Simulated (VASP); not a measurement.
# LiZnFeO3 (Imm2) in VASP: electric field gradients with PBEsol+U

Aim: the electric field gradients of LiZnFeO3 with PBEsol+U.

Program: VASP 6.6.1. These are calculated values, not measurements. Logs are shortened: lines on timing, memory, paths and dates and some standing lists are left out, and cuts for length are marked.

**1. The cell of the first run**

It takes space group Imm2 (No. 44, orthorhombic). The conventional cell has a = 3.013 Å, b = 4.197 Å, c = 9.098 Å, α = 90.00°, β = 90.00°, γ = 90.00°. Zn (site symmetry mm2) has 6 O at 2.11 to 2.18 Å within 2.8 Å. Fe (site symmetry mm2) has 6 O at 2.06 to 2.10 Å within 2.7 Å. Within 3.1 Å of O (site symmetry mm2) lie 2 Fe at 2.10 Å and 2 Zn at 2.11 Å and 2 Li at 2.16 Å and 11 O at 2.90 to 3.06 Å. Within 3.3 Å of O (site symmetry mm2) lie 2 Fe at 2.06 Å and 2 Zn at 2.11 Å and 2 Li at 2.26 Å and 12 O at 2.80 to 3.24 Å. O (site symmetry mm2) has 2 Fe at 2.06 Å and 2 Li at 2.10 Å and 2 Zn at 2.18 Å and 12 O at 2.80 to 3.12 Å within 3.2 Å. Li (site symmetry mm2) has 6 O at 2.10 to 2.26 Å within 2.8 Å.

**2. Electric field gradients, PBEsol+U, collinear spin, antiferromagnetic start**

Contents of INCAR:

```
PREC = Accurate ; ENCUT = 520
EDIFF = 1E-8 ; ISMEAR = -1
SIGMA = 0.02 ; LREAL = False
LASPH = True ; NELM = 150
ALGO = Normal ; ISIF = 2
LWAVE = False ; LCHARG = False
ISPIN = 2 ; MAGMOM = 0 0 -3.9 3.9 0 0 0 0 0 0 0 0
LORBIT = 11 ; LMAXMIX = 4
LDAU = True ; LDAUTYPE = 2
LDAUL = -1 2 -1 -1 ; LDAUU = 0 4 0 0
LDAUJ = 0 0 0 0 ; LDAUPRINT = 1
GGA = PS ; LEFG = True
NBANDS = 57 ; KPAR = 4
```

Contents of KPOINTS:

```
Automatic mesh
0
Gamma
  4 6 6
```

Contents of POSCAR:

```
LiZnFeO3
1.0
    6.0268720000      0.0000000000      0.0000000000
    0.0000000000     -4.1971940000      0.0000000000
   -1.5067180000      2.0985970000     -4.5490390000
Zn Fe O Li
2 2 6 2
Direct
    0.1679201853      0.3358407648      0.6716815297
    0.6679201853      0.3358407648      0.6716815297
    0.3314504487      0.6629010933      0.3258021866
    0.8314504487      0.6629010933      0.3258021866
    0.3364145239      0.1728285175      0.3456570351
    0.8364145239      0.1728285175      0.3456570351
    0.1584597221      0.8169194628      0.6338389256
    0.6584597221      0.8169194628      0.6338389256
    0.0044357532      0.5088717623      0.0177435245
    0.5044357532      0.5088717623      0.0177435245
    0.0013198668      0.0026393993      0.0052787986
    0.5013198668      0.0026393993      0.0052787986
```

Potentials or basis: VASP PAW PBE potentials, release 64 (Zn, Fe, O, Li_sv).

Launch:

```
> cat potpaw_PBE.64/Zn/POTCAR potpaw_PBE.64/Fe/POTCAR potpaw_PBE.64/O/POTCAR potpaw_PBE.64/Li_sv/POTCAR > POTCAR
> mpirun -np 4 vasp_std > vasp.out
```

OUTCAR:

```text
PREC = Accurate
   ENCUT = 520
   EDIFF = 1E-8
   ISMEAR = -1
   LREAL = False
   LASPH = True
   NELM = 150
   ISIF = 2
   ISPIN = 2
   LORBIT = 11
   GGA = PS

 ion  position               nearest neighbor table
   1  0.168  0.336  0.672-   7 2.11   7 2.11   6 2.11   5 2.11   9 2.18  10 2.18   3 2.98   2 3.01
                             2 3.01   4 3.02   4 3.02   3 3.02   3 3.02
   2  0.668  0.336  0.672-   8 2.11   8 2.11   5 2.11   6 2.11  10 2.18   9 2.18   4 2.98   1 3.01
                             1 3.01   3 3.02   3 3.02   4 3.02   4 3.02
   3  0.331  0.663  0.326-   7 2.06   8 2.06  10 2.06   9 2.06   5 2.10   5 2.10   1 2.98   4 3.01
                             4 3.01   2 3.02   2 3.02   1 3.02   1 3.02
   4  0.831  0.663  0.326-   8 2.06   7 2.06   9 2.06  10 2.06   6 2.10   6 2.10   2 2.98   3 3.01
                             3 3.01   1 3.02   1 3.02   2 3.02   2 3.02
   5  0.336  0.173  0.346-   3 2.10   3 2.10   2 2.11   1 2.11  12 2.16  11 2.16
   6  0.836  0.173  0.346-   4 2.10   4 2.10   1 2.11   2 2.11  11 2.16  12 2.16
   7  0.158  0.817  0.634-   3 2.06   4 2.06   1 2.11   1 2.11  11 2.26  12 2.26
   8  0.658  0.817  0.634-   4 2.06   3 2.06   2 2.11   2 2.11  12 2.26  11 2.26
   9  0.004  0.509  0.018-   4 2.06   3 2.06  11 2.10  11 2.10   1 2.18   2 2.18
  10  0.504  0.509  0.018-   3 2.06   4 2.06  12 2.10  12 2.10   2 2.18   1 2.18
  11  0.001  0.003  0.005-   9 2.10   9 2.10   6 2.16   5 2.16   7 2.26   8 2.26
  12  0.501  0.003  0.005-  10 2.10  10 2.10   5 2.16   6 2.16   8 2.26   7 2.26

  LATTYP: Found a base centered monoclinic cell.
 ALAT       =     9.5841441882
 B/A-ratio  =     0.4379310158
 C/A-ratio  =     0.6288377847
 COS(beta)  =    -0.3144188924

  Lattice vectors:

 A1 = (  -1.5067180000,  -2.0985970000,  -4.5490390000)
 A2 = (  -1.5067180000,   2.0985970000,  -4.5490390000)
 A3 = (   6.0268720000,   0.0000000000,   0.0000000000)

Analysis of symmetry for initial positions (statically):
=====================================================================
 Subroutine PRICEL returns following result:

  LATTYP: Found a body centered orthorhombic cell.
 ALAT       =     3.0134360000
 B/A-ratio  =     1.3928266603
 C/A-ratio  =     3.0191708070
[... 12 lines left out ...]
 Subroutine GETGRP returns: Found  2 space group operations
 (whereof  2 operations were pure point group operations)
 out of a pool of  4 trial point group operations.

The static configuration has the point symmetry C_1h.

Analysis of symmetry for dynamics (positions and initial velocities):
=====================================================================
 Subroutine PRICEL returns following result:

  LATTYP: Found a body centered orthorhombic cell.
 ALAT       =     3.0134360000
 B/A-ratio  =     1.3928266603
 C/A-ratio  =     3.0191708070
[... 12 lines left out ...]
 Subroutine GETGRP returns: Found  2 space group operations
 (whereof  2 operations were pure point group operations)
 out of a pool of  4 trial point group operations.

The dynamic configuration has the point symmetry C_1h.

Analysis of structural, dynamic, and magnetic symmetry:
=====================================================================
 Subroutine PRICEL returns following result:

  LATTYP: Found a body centered orthorhombic cell.
 ALAT       =     3.0134360000
 B/A-ratio  =     1.3928266603
 C/A-ratio  =     3.0191708070
[... 12 lines left out ...]
 Subroutine GETGRP returns: Found  2 space group operations
 (whereof  2 operations were pure point group operations)
 out of a pool of  4 trial point group operations.

The overall configuration has the point symmetry C_1h.

 Subroutine INISYM returns: Found  2 space group operations
 (whereof  2 operations are pure point group operations),
 and found     2 'primitive' translations

----------------------------------------------------------------------------------------

                                     Primitive cell

  volume of cell :      57.5361

  direct lattice vectors                    reciprocal lattice vectors
[... 2915 lines left out ...]

 [... further k-points ...]

 [bands above 53 left out]

------------------------ aborting loop because EDIFF is reached ----------------------------------------

  FORCE on cell =-STRESS in cart. coord.  units (eV):
  Direction    XX          YY          ZZ          XY          YZ          ZX
  --------------------------------------------------------------------------------------
  -------------------------------------------------------------------------------------
  Total       -5.2866027     -5.7050698     -4.6969787      0.0000000      0.0000000     -0.0082564
  in kB      -73.6065710    -79.4329834    -65.3971016      0.0000000      0.0000000     -0.1149557
  external PRESSURE =     -72.8122187 kB  Pullay stress =       0.0000000 kB

 VOLUME and BASIS-vectors are now :
 -----------------------------------------------------------------------------
  energy-cutoff  :      520.00
  volume of cell :      115.07
      direct lattice vectors                 reciprocal lattice vectors
     6.026872000  0.000000000  0.000000000     0.165923550  0.000000000 -0.054956662
     0.000000000 -4.197194000  0.000000000     0.000000000 -0.238254415 -0.109913325
    -1.506718000  2.098597000 -4.549039000     0.000000000  0.000000000 -0.219826649

 POSITION                                       TOTAL-FORCE (eV/Angst)
 -----------------------------------------------------------------------------------
     -0.00000      0.00000     -3.05551        -0.002972      0.000000     -0.031465
      3.01343      0.00000     -3.05551        -0.002972      0.000000     -0.031465
      1.50672     -2.09860     -1.48209        -0.007576      0.000000     -0.067893
      4.52015     -2.09860     -1.48209        -0.007576      0.000000     -0.067893
      1.50672      0.00000     -1.57241        -0.000461      0.000000      0.088210
      4.52016      0.00000     -1.57241        -0.000461      0.000000      0.088210
     -0.00000     -2.09860     -2.88336         0.012991     -0.000000      0.279050
      3.01344     -2.09860     -2.88336         0.012991     -0.000000      0.279050
     -0.00000     -2.09860     -0.08072        -0.001765      0.000000     -0.254953
      3.01344     -2.09860     -0.08072        -0.001765      0.000000     -0.254953
      0.00000      0.00000     -0.02401        -0.000216      0.000000     -0.012949
      3.01344      0.00000     -0.02401        -0.000216      0.000000     -0.012949
 -----------------------------------------------------------------------------------
    total drift:                                0.000215     -0.000201      0.001310

  FREE ENERGIE OF THE ION-ELECTRON SYSTEM (eV)
  ---------------------------------------------------
  free  energy   TOTEN  =       -70.5512452666 eV

  energy  without entropy=      -70.5512452666  energy(sigma->0) =      -70.55124527

 Electric field gradients (V/A^2)
---------------------------------------------------------------------
 ion       V_xx      V_yy      V_zz      V_xy      V_xz      V_yz
---------------------------------------------------------------------
   1       5.502   -10.684     5.182    -0.001    -0.146     0.000
   2       5.502   -10.684     5.182    -0.001    -0.146     0.000
   3     -27.798    30.687    -2.889     0.000    -0.298    -0.001
   4     -27.798    30.687    -2.889     0.000    -0.298    -0.001
   5     -21.515    31.104    -9.590    -0.000     0.049    -0.001
   6     -21.515    31.104    -9.590    -0.000     0.049    -0.001
   7      -2.585    16.378   -13.794    -0.000     0.183    -0.001
   8      -2.585    16.378   -13.794    -0.000     0.183    -0.001
   9      36.517   -55.387    18.870    -0.000    -0.120    -0.004
  10      36.517   -55.387    18.870    -0.000    -0.120    -0.004
  11       0.214    -0.370     0.156    -0.001     0.000    -0.002
  12       0.214    -0.370     0.156    -0.001     0.000    -0.002
---------------------------------------------------------------------

 Electric field gradients after diagonalization (V/A^2)
 (convention: |V_zz| > |V_xx| > |V_yy|)
----------------------------------------------------------------------
 ion       V_xx      V_yy      V_zz     asymmetry (V_yy - V_xx)/ V_zz
----------------------------------------------------------------------
   1       5.559     5.126   -10.684       0.041
   2       5.559     5.126   -10.684       0.041
   3     -27.802    -2.885    30.687       0.812
   4     -27.802    -2.885    30.687       0.812
   5     -21.515    -9.590    31.104       0.383
   6     -21.515    -9.590    31.104       0.383
   7     -13.797    -2.582    16.378       0.685
   8     -13.797    -2.582    16.378       0.685
   9      36.518    18.869   -55.387       0.319
  10      36.518    18.869   -55.387       0.319
  11       0.214     0.156    -0.370       0.158
  12       0.214     0.156    -0.370       0.158
----------------------------------------------------------------------

           NMR quadrupolar parameters

 Cq : quadrupolar parameter    Cq=e*Q*V_zz/h
 eta: asymmetry parameters     (V_yy - V_xx)/ V_zz
 Q  : nuclear electric quadrupole moment in mb (millibarn)
----------------------------------------------------------------------
 ion       Cq(MHz)       eta       Q (mb)
----------------------------------------------------------------------
   1      -0.026       0.041       1.000
   2      -0.026       0.041       1.000
   3       0.074       0.812       1.000
   4       0.074       0.812       1.000
   5       0.075       0.383       1.000
   6       0.075       0.383       1.000
   7       0.040       0.685       1.000
   8       0.040       0.685       1.000
   9      -0.134       0.319       1.000
  10      -0.134       0.319       1.000
  11      -0.001       0.158       1.000
  12      -0.001       0.158       1.000
----------------------------------------------------------------------

 total charge

# of ion       s       p       d       tot
------------------------------------------
    1        0.410   0.416   9.912  10.738
    2        0.410   0.416   9.912  10.738
    3        0.368   0.505   5.780   6.654
    4        0.368   0.505   5.780   6.654
    5        1.551   3.429   0.000   4.980
    6        1.551   3.429   0.000   4.980
    7        1.555   3.426   0.000   4.981
    8        1.555   3.426   0.000   4.981
    9        1.552   3.429   0.000   4.981
   10        1.552   3.429   0.000   4.981
   11        2.016   0.054   0.000   2.069
   12        2.016   0.054   0.000   2.069
--------------------------------------------------
tot         14.904  22.516  31.385  68.805

 magnetization (x)

# of ion       s       p       d       tot
------------------------------------------
    1        0.004   0.006   0.006   0.016
    2       -0.004  -0.006  -0.006  -0.016
    3       -0.020  -0.026  -4.213  -4.258
    4        0.020   0.026   4.213   4.258
    5       -0.010  -0.148   0.000  -0.158
    6        0.010   0.148   0.000   0.158
    7        0.001   0.008   0.000   0.008
    8       -0.001  -0.008   0.000  -0.008
    9        0.000  -0.001   0.000  -0.001
   10       -0.000   0.001   0.000   0.001
   11       -0.000  -0.001   0.000  -0.002
   12        0.000   0.001   0.000   0.002
--------------------------------------------------
tot          0.000   0.000   0.000   0.000
```

It took 3.7 min on 4 MPI ranks of Intel Xeon Platinum 8375C at 2.90GHz (Ice Lake), shared host; peak memory 0.58 GiB.

Results:

```yaml
Free_energy: -70.5512 eV
Largest_force: 0.279 eV/Å
Band_gap_on_the_k_mesh: 1.65 eV
Net_moment: 0.00 μB per cell
Site_moments: Zn +0.02, -0.02; Fe -4.26, +4.26; O -0.16, +0.16, +0.01, -0.01, -0.00, +0.00; Li -0.00, +0.00 μB
Largest_electric_field_gradient_by_atom: Zn -10.7; Fe +30.7; O +31.1, +16.4, -55.4 (each value once); Li -0.4 V/Å²
Valence_electrons_inside_the_program's_atomic_spheres: Zn 10.74; Fe 6.65; O 4.98; Li 2.07
```

Forces on the atoms (eV/Å):
```
Zn  -0.003  0.000 -0.031
Zn  -0.003  0.000 -0.031
Fe  -0.008  0.000 -0.068
Fe  -0.008  0.000 -0.068
O    0.000  0.000  0.088
O    0.000  0.000  0.088
O    0.013  0.000  0.279
O    0.013  0.000  0.279
O   -0.002  0.000 -0.255
O   -0.002  0.000 -0.255
Li   0.000  0.000 -0.013
Li   0.000  0.000 -0.013
```

Electric field gradients, principal values (V/Å²):
| atom | least | middle | greatest (by size) |
| --- | --- | --- | --- |
| 1 Zn | 5.126 | 5.559 | -10.684 |
| 2 Zn | 5.126 | 5.559 | -10.684 |
| 3 Fe | -2.885 | -27.802 | 30.687 |
| 4 Fe | -2.885 | -27.802 | 30.687 |
| 5 O | -9.590 | -21.515 | 31.104 |
| 6 O | -9.590 | -21.515 | 31.104 |
| 7 O | -2.582 | -13.797 | 16.378 |
| 8 O | -2.582 | -13.797 | 16.378 |
| 9 O | 18.869 | 36.518 | -55.387 |
| 10 O | 18.869 | 36.518 | -55.387 |
| 11 Li | 0.156 | 0.214 | -0.370 |
| 12 Li | 0.156 | 0.214 | -0.370 |

Eigenvalues of the final occupation matrices:
| site | spin | trace | eigenvalues |
| --- | --- | --- | --- |
| site 3 d | 1 | 0.79 | 0.08 0.08 0.08 0.25 0.30 |
| site 3 d | 2 | 5.01 | 0.98 0.98 0.98 1.04 1.05 |
| site 4 d | 1 | 5.01 | 0.98 0.98 0.98 1.04 1.05 |
| site 4 d | 2 | 0.79 | 0.08 0.08 0.08 0.25 0.30 |

Caveat: the cutoff is under 1.25 times the usual one of these potentials, so pressure, stress and relaxed cells hold a basis-set (Pulay) error; without QUAD_EFG the Cq values of the log hold for a quadrupole moment of 1 mb, not for the nuclei; the PAW data sets were made with another functional, which shifts forces and pressure a little. The state reached can hang on the start; a lower one may exist.
